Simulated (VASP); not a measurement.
# GaPt (P2_13) in VASP: further runs, part 2 of 2

VASP 6.6.1.

### Step 4. Relaxation of the atoms, PBEsol (14.29 Å³/atom)

This run uses another cell than the first one, of 14.29 Å³/atom.

INCAR reads:

```
ALGO = Normal ; EDIFF = 1E-7
EDIFFG = -0.01 ; ENCUT = 450
GGA = PS ; GGA_COMPAT = False
IBRION = 2 ; ISIF = 2
ISMEAR = 0 ; KPAR = 4
LASPH = True ; LCHARG = False
LREAL = False ; LWAVE = False
NELM = 120 ; NELMIN = 4
NSW = 50 ; PREC = Accurate
SIGMA = 0.1
```

KPOINTS reads:

```
k-points
0
Gamma
  8 8 8
```

POSCAR reads:

```
GaPt
1.0
    4.8529966384      0.0000000000      0.0000000000
    0.0000000000      4.8529966384      0.0000000000
    0.0000000000      0.0000000000      4.8529966384
Ga Pt
4 4
Direct
    0.0931698196      0.0931698196      0.0931698196
    0.4068301804      0.9068301804      0.5931698196
    0.9068301804      0.5931698196      0.4068301804
    0.5931698196      0.4068301804      0.9068301804
    0.3981862117      0.3981862117      0.3981862117
    0.1018137883      0.6018137883      0.8981862117
    0.6018137883      0.8981862117      0.1018137883
    0.8981862117      0.1018137883      0.6018137883
```

The run is started by

```bash
cat potpaw_PBE.64/Ga_d/POTCAR potpaw_PBE.64/Pt/POTCAR > POTCAR
mpirun -np 4 vasp_std > vasp.out
```

Wall time 2.4 min (4 MPI ranks of Intel Xeon Platinum 8488C (Sapphire Rapids), shared host); peak memory 0.32 GiB.

The run converged. Its results:

| Quantity | Value |
| --- | --- |
| Free energy | -46.4728 eV |
| Energy gained by relaxing | 0.2 meV/atom |
| Ionic steps | 5 |
| Pressure after relaxing | 6.5 GPa |
| Band gap on the k mesh | zero (bands 46 and 47 overlap by 1.20 eV) |

Step by step:
```
step  energy change (eV)  largest force (eV/Å)  pressure (GPa)
   1              0.0000                0.0589            6.65
   2             -0.0009                0.0444            6.61
   3             -0.0016                0.0213            6.52
   4             -0.0017                0.0104            6.52
   5             -0.0018                0.0003            6.51
```

Final structure:
```
CELL_PARAMETERS angstrom
4.85300 0.00000 0.00000
0.00000 4.85300 0.00000
0.00000 0.00000 4.85300
ATOMIC_POSITIONS crystal
Ga 0.09370 0.09370 0.09370
Ga 0.40630 0.90630 0.59370
Ga 0.90630 0.59370 0.40630
Ga 0.59370 0.40630 0.90630
Pt 0.39954 0.39954 0.39954
Pt 0.10046 0.60046 0.89954
Pt 0.60046 0.89954 0.10046
Pt 0.89954 0.10046 0.60046
```

Levels at points of the mesh, in eV from the Fermi level:
```
           k point  band 44  band 45  band 46  band 47  band 48  band 49
(0.00, 0.00, 0.00)    -1.52    -0.17    -0.17    -0.17     3.38     3.38
(0.50, 0.00, 0.00)    -1.51    -0.66    -0.66     1.39     1.39     2.12
(0.50, 0.50, 0.00)    -2.10     0.35     0.35     0.89     0.89     2.69
(0.50, 0.50, 0.50)    -2.35    -0.85    -0.85    -0.85    -0.85     5.75
```

Caveat: the PAW data sets were made with another functional, which shifts forces and pressure a little; spin-orbit coupling is left out, which moves the levels of the heavy elements.

### Step 5. Single point, PBEsol (15.61 Å³/atom)

This run uses another cell than the first one, of 15.61 Å³/atom.

INCAR reads:

```
SYSTEM = GaPt
  PREC = Accurate
  ENCUT = 500
  EDIFF = 1E-6
  ISMEAR = 0
  SIGMA = 0.1
  LREAL = .False.
  LASPH = .True.
  NELM = 120
  ALGO = Normal
  ISIF = 2
  LWAVE = .False.
  LCHARG = .False.
  GGA = PS
  NBANDS = 56
  GGA_COMPAT = .False.
```

KPOINTS reads:

```
Automatic mesh
0
Gamma
  8 8 8
  0 0 0
```

POSCAR reads:

```
GaPt
1.0
    4.9986726954      0.0000000000      0.0000000000
    0.0000000000      4.9986726954      0.0000000000
    0.0000000000      0.0000000000      4.9986726954
Ga Pt
4 4
Direct
    0.0915162261      0.0915162261      0.0915162261
    0.4084837739      0.9084837739      0.5915162261
    0.9084837739      0.5915162261      0.4084837739
    0.5915162261      0.4084837739      0.9084837739
    0.3920376636      0.3920376636      0.3920376636
    0.1079623364      0.6079623364      0.8920376636
    0.6079623364      0.8920376636      0.1079623364
    0.8920376636      0.1079623364      0.6079623364
```

Potentials or basis: VASP PAW PBE potentials, release 64 (Ga_d, Pt).

The run is started by

```bash
cat potpaw_PBE.64/Ga_d/POTCAR potpaw_PBE.64/Pt/POTCAR > POTCAR
mpirun -np 1 vasp_std > vasp.out
```

OUTCAR:

```text
SYSTEM = GaPt
   PREC = Accurate
   ENCUT = 500
   EDIFF = 1E-6
   ISMEAR = 0
   LREAL = .False.
   LASPH = .True.
   NELM = 120
   ISIF = 2
   GGA = PS

 ion  position               nearest neighbor table
   1  0.092  0.092  0.092-   5 2.60   6 2.62   7 2.62   8 2.62   6 2.77   8 2.77   7 2.77
   2  0.408  0.908  0.592-   6 2.60   5 2.62   7 2.62   8 2.62   7 2.77   5 2.77   8 2.77
   3  0.908  0.592  0.408-   7 2.60   6 2.62   5 2.62   8 2.62   8 2.77   6 2.77   5 2.77
   4  0.592  0.408  0.908-   8 2.60   6 2.62   7 2.62   5 2.62   6 2.77   5 2.77   7 2.77
   5  0.392  0.392  0.392-   1 2.60   2 2.62   3 2.62   4 2.62   2 2.77   4 2.77   3 2.77   8 3.07
                             8 3.07   6 3.07   6 3.07   7 3.07   7 3.07
   6  0.108  0.608  0.892-   2 2.60   1 2.62   3 2.62   4 2.62   3 2.77   1 2.77   4 2.77   7 3.07
                             7 3.07   5 3.07   8 3.07   8 3.07   5 3.07
   7  0.608  0.892  0.108-   3 2.60   2 2.62   1 2.62   4 2.62   4 2.77   2 2.77   1 2.77   6 3.07
                             6 3.07   8 3.07   5 3.07   8 3.07   5 3.07
   8  0.892  0.108  0.608-   4 2.60   2 2.62   3 2.62   1 2.62   2 2.77   1 2.77   3 2.77   5 3.07
                             5 3.07   7 3.07   7 3.07   6 3.07   6 3.07

  LATTYP: Found a simple cubic cell.
 ALAT       =     4.9986726954

  Lattice vectors:

[... 197 lines left out ...]
 Fermi energy:         8.7873860720

 k-point     1 :       0.0000    0.0000    0.0000
  band No.  band energies     occupation
      1      -6.0789      2.00000
      2      -6.0789      2.00000
      3      -6.0789      2.00000
      4      -6.0621      2.00000
      5      -6.0621      2.00000
      6      -6.0621      2.00000
[... 1405 lines left out ...]
     55      14.2127      0.00000
     56      14.9752      0.00000

 [... further k-points ...]
[... 5 lines left out ...]
  --------------------------------------------------------------------------------------
  -------------------------------------------------------------------------------------
  Total       -7.2364142     -7.2364142     -7.2364142      0.0000000      0.0000000      0.0000000
  in kB      -92.8260559    -92.8260559    -92.8260559      0.0000000      0.0000000      0.0000000
  external PRESSURE =     -92.8260559 kB  Pullay stress =       0.0000000 kB

 VOLUME and BASIS-vectors are now :
 -----------------------------------------------------------------------------
  energy-cutoff  :      500.00
  volume of cell :      124.90
      direct lattice vectors                 reciprocal lattice vectors
     4.998672695  0.000000000  0.000000000     0.200053106  0.000000000  0.000000000
     0.000000000  4.998672695  0.000000000     0.000000000  0.200053106  0.000000000
     0.000000000  0.000000000  4.998672695     0.000000000  0.000000000  0.200053106

 POSITION                                       TOTAL-FORCE (eV/Angst)
 -----------------------------------------------------------------------------------
      0.45746      0.45746      0.45746        -0.001395     -0.001395     -0.001395
      2.04188      4.54121      2.95680         0.001395      0.001395     -0.001395
      4.54121      2.95680      2.04188         0.001395     -0.001395      0.001395
      2.95680      2.04188      4.54121        -0.001395      0.001395      0.001395
      1.95967      1.95967      1.95967         0.000878      0.000878      0.000878
      0.53967      3.03900      4.45900        -0.000878     -0.000878      0.000878
      3.03900      4.45900      0.53967        -0.000878      0.000878     -0.000878
      4.45900      0.53967      3.03900         0.000878     -0.000878     -0.000878
 -----------------------------------------------------------------------------------
    total drift:                                0.000000     -0.000000      0.000000

  FREE ENERGIE OF THE ION-ELECTRON SYSTEM (eV)
  ---------------------------------------------------
  free  energy   TOTEN  =       -46.3307785174 eV

  energy  without entropy=      -46.3207373901  energy(sigma->0) =      -46.32575795
```

It took 2 min on 1 thread of Intel Xeon Platinum 8559C (Emerald Rapids), shared host; peak memory 0.36 GiB.

Results:

| Quantity | Value |
| --- | --- |
| Free energy | -46.3308 eV |
| Pressure | -9.3 GPa |
| Band gap on the k mesh | zero (bands 46 and 47 overlap by 1.15 eV) |

Forces on the atoms (eV/Å):
```
Ga  -0.001 -0.001 -0.001
Ga   0.001  0.001 -0.001
Ga   0.001 -0.001  0.001
Ga  -0.001  0.001  0.001
Pt   0.001  0.001  0.001
Pt  -0.001 -0.001  0.001
Pt  -0.001  0.001 -0.001
Pt   0.001 -0.001 -0.001
```

Levels at points of the mesh, in eV from the Fermi level:
```tsv
k point	band 43	band 44	band 45	band 46	band 47	band 48	band 49	band 50
(0.00, 0.00, 0.00)	-1.37	-1.37	-0.20	-0.20	-0.20	3.12	3.12	3.12
(0.50, 0.00, 0.00)	-1.32	-1.32	-0.67	-0.67	1.20	1.20	1.83	1.83
(0.50, 0.50, 0.00)	-1.93	-1.93	0.39	0.39	0.78	0.78	2.37	2.37
(0.50, 0.50, 0.50)	-2.09	-2.09	-0.76	-0.76	-0.76	-0.76	5.31	5.31
```

Caveat: the cell stands under tension; the PAW data sets were made with another functional, which shifts forces and pressure a little; spin-orbit coupling is left out, which moves the levels of the heavy elements.

### Step 6. Summary

```tsv
task	cell	cutoff (eV)	gap on the mesh (eV)	pressure (GPa)
relaxation of the atoms	atoms relaxed from a = 4.951 Å, 8 atoms, atomic positions A	450	none	-5.3
relaxation of the atoms	atoms relaxed from a = 4.802 Å, 8 atoms, atomic positions B	450	none	14.4
relaxation of the atoms	atoms relaxed from a = 4.853 Å, 8 atoms, atomic positions A	450	none	6.5
single point	a = 4.999 Å, 8 atoms, atomic positions C	500	none	-9.3
```

Alike in all rows: level PBEsol; potentials or basis VASP PAW PBE potentials, release 64 (Ga_d, Pt); no spin polarisation; k mesh 8 × 8 × 8; smearing gaussian 0.1 eV.

Caveats: the PAW data sets were made with another functional, which shifts forces and pressure a little; spin-orbit coupling is left out, which moves the levels of the heavy elements; the cell stands under tension (at least some runs).

Total energies depend on the potentials used, so only differences within one code and one set of settings carry meaning.
